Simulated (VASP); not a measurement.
# NaVS2 (P1) in VASP: a series of runs, part 2 of 2

VASP 6.6.1.

### 3 Relaxation of the atoms, RPBE, collinear spin, ferromagnetic start

The input, INCAR:

```
PREC     = Accurate       # precision mode
ENCUT    = 520            # plane-wave cutoff, eV
EDIFF    = 1E-7           # SCF threshold, eV
ISMEAR   = 0              # smearing method
SIGMA    = 0.05           # smearing width, eV
LREAL    = F              # projectors in reciprocal space
LASPH    = T              # aspherical terms in the spheres
NELM     = 100            # most SCF steps
ALGO     = Fast           # electronic algorithm
ISIF     = 2              # what is computed and relaxed
LWAVE    = F              # write WAVECAR
LCHARG   = F              # write CHGCAR
ISPIN    = 2              # spin polarisation
MAGMOM   = 0 2 0 0        # initial moments
LORBIT   = 11             # projections on sites
LMAXMIX  = 4              # l up to which the mixer works
GGA      = RP             # functional
IBRION   = 2              # ionic algorithm
NSW      = 40             # ionic steps
EDIFFG   = -0.01          # ionic threshold
```

The input, KPOINTS:

```
regular mesh
0
Gamma
  6 6 3
```

The input, POSCAR:

```
NaVS2
1.0
    3.5503393000      0.0702600500      0.0147006700
   -1.7143226600      3.1993183800      0.0403142100
    0.0277017300      0.1037133000      6.6681023100
Na V S
1 1 2
Direct
    0.9836720400      0.0140491300      0.4879880100
    0.0786858600      0.0297363300      0.0094654100
    0.6237479800      0.3228704200      0.8117698100
    0.3138941300      0.6333441200      0.1907767600
```

Potentials or basis: VASP PAW PBE potentials, release 64 (Na_pv, V_sv, S).

On the command line:

```sh
> cat potpaw_PBE.64/Na_pv/POTCAR potpaw_PBE.64/V_sv/POTCAR potpaw_PBE.64/S/POTCAR > POTCAR
> mpirun -np 1 vasp_std > vasp.out
```

OUTCAR:

```text
PREC = Accurate
   ENCUT = 520
   EDIFF = 1E-7
   ISMEAR = 0
   LREAL = F
   LASPH = T
   NELM = 100
   ISIF = 2
   ISPIN = 2
   LORBIT = 11
   GGA = RP
   IBRION = 2
   NSW = 40
   EDIFFG = -0.01

 ion  position               nearest neighbor table
   1  0.984  0.014  0.488-   4 2.78
   2  0.079  0.030  0.009-   3 2.15   4 2.29   4 2.33   3 2.65   4 2.69   3 2.71
   3  0.624  0.323  0.812-   2 2.15   2 2.65   2 2.71
   4  0.314  0.633  0.191-   2 2.29   2 2.33   2 2.69   1 2.78

  LATTYP: Found a triclinic cell.
 ALAT       =     3.7502169070
 B/A-ratio  =     0.9468958625
 C/A-ratio  =     1.7782881686
 COS(alpha) =     0.0085999323
 COS(beta)  =     0.0302599890
 COS(gamma) =     0.5067866623

  Lattice vectors:

 A1 = (  -1.8360166400,  -3.2695784300,  -0.0550148800)
[... 403 lines left out ...]

 val. band max:        4.8359574148   @ k =   0.3333  -0.3333   0.3333
 cond. band min:       4.8484263315   @ k =  -0.1667  -0.1667   0.3333
 fundamental gap:      0.0124689166
 Fermi energy:         4.8373945502

 spin component 1

 k-point     1 :       0.0000    0.0000    0.0000
  band No.  band energies     occupation
      1     -60.5803      1.00000
      2     -34.4167      1.00000
      3     -34.3384      1.00000
      4     -34.2555      1.00000
      5     -19.0726      1.00000
      6     -19.0628      1.00000
[... 565 lines left out ...]
     20       7.1616      0.00000
     21       8.8995      0.00000

 [... further k-points ...]

 spin component 2

 k-point     1 :       0.0000    0.0000    0.0000
  band No.  band energies     occupation
      1     -58.6890      1.00000
      2     -32.6952      1.00000
      3     -32.4904      1.00000
      4     -32.1507      1.00000
      5     -19.0710      1.00000
      6     -19.0615      1.00000
[... 598 lines left out ...]
  FREE ENERGIE OF THE ION-ELECTRON SYSTEM (eV)
  ---------------------------------------------------
  free  energy   TOTEN  =       -21.4149623716 eV

  energy  without entropy=      -21.4116478406  energy(sigma->0) =      -21.41330511

 reached required accuracy - stopping structural energy minimisation

 total charge

# of ion       s       p       d       tot
------------------------------------------
    1        0.050   5.984   0.000   6.034
    2        2.204   6.162   2.919  11.286
    3        1.327   2.437   0.000   3.764
    4        1.327   2.437   0.000   3.764
--------------------------------------------------
tot          4.909  17.020   2.919  24.848

 magnetization (x)

# of ion       s       p       d       tot
------------------------------------------
    1        0.001   0.001   0.000   0.001
    2        0.028   0.020   1.846   1.893
    3       -0.004  -0.064   0.000  -0.068
    4       -0.004  -0.064   0.000  -0.067
--------------------------------------------------
tot          0.021  -0.107   1.846   1.760
```

CONTCAR:

```text
NaVS2
   1.00000000000000
     3.5503393000000001    0.0702600500000000    0.0147006700000000
    -1.7143226600000001    3.1993183799999998    0.0403142100000000
     0.0277017300000000    0.1037133000000000    6.6681023100000001
  Na              V               S
     1     1     2
Direct
     0.9981852826794955    0.9984333863551863    0.4998190981514905
     0.0006016593121451    0.0006294103260772    0.0000817535196983
     0.6716540793055815    0.3505585371591008    0.7994537711396081
     0.3295589887027782    0.6503786661596287    0.2006453671892024

  0.00000000E+00  0.00000000E+00  0.00000000E+00
  0.00000000E+00  0.00000000E+00  0.00000000E+00
  0.00000000E+00  0.00000000E+00  0.00000000E+00
  0.00000000E+00  0.00000000E+00  0.00000000E+00
```

Wall time 43 min (1 thread of AMD EPYC 7R43 (Zen 3), shared host); peak memory 0.28 GiB.

Results:

```
Free energy                                           : -21.4150 eV
Energy gained by relaxing                             : 130.1 meV/atom
Ionic steps                                           : 19
Pressure after relaxing                               : -0.4 GPa
Largest force after relaxing                          : 0.010 eV/Å
Band gap on the k mesh                                : none (metal or under the smearing width)
Net moment                                            : 2.00 μB per cell
Site moments                                          : Na +0.00; V +1.89; S -0.07 μB
Valence electrons inside the program's atomic spheres : Na 6.03; V 11.29; S 3.76
```

Forces in eV/Å, atoms in the order of the input:
```
Na   0.004  0.008  0.003
V    0.002 -0.002 -0.005
S   -0.005 -0.003 -0.003
S   -0.001 -0.003  0.005
```

Stress tensor (GPa, compression positive):
```
-0.68 -0.94 -0.28
-0.94 -1.43 -0.73
-0.28 -0.73  0.90
```

The path:
```csv
step,energy change (eV),largest force (eV/Å),pressure (GPa)
1,0.0000,2.6090,5.40
2,-0.4018,1.0860,0.61
3,-0.4349,1.0350,-0.23
4,-0.4293,1.0164,-1.33
5,-0.4437,1.0187,-0.81
6,-0.5018,0.2952,-0.85
7,-0.5079,0.3016,-0.79
8,-0.5142,0.1297,-0.52
9,-0.5160,0.0935,-0.29
10,-0.5169,0.0797,-0.31
11,-0.5185,0.0761,-0.39
12,-0.5186,0.0987,-0.41
13,-0.5194,0.0522,-0.42
14,-0.5196,0.0462,-0.44
15,-0.5200,0.0323,-0.42
16,-0.5202,0.0246,-0.40
17,-0.5202,0.0289,-0.39
18,-0.5203,0.0122,-0.40
19,-0.5203,0.0097,-0.40
```

Final structure:
```
Na V S
1.0
     3.55034    0.07026    0.01470
    -1.71432    3.19932    0.04031
     0.02770    0.10371    6.66810
Na V S
1 1 2
Direct
  0.99819 0.99843 0.49982
  0.00060 0.00063 0.00008
  0.67165 0.35056 0.79945
  0.32956 0.65038 0.20065
```

Caveat: the PAW data sets were made with another functional, which shifts forces and pressure a little.
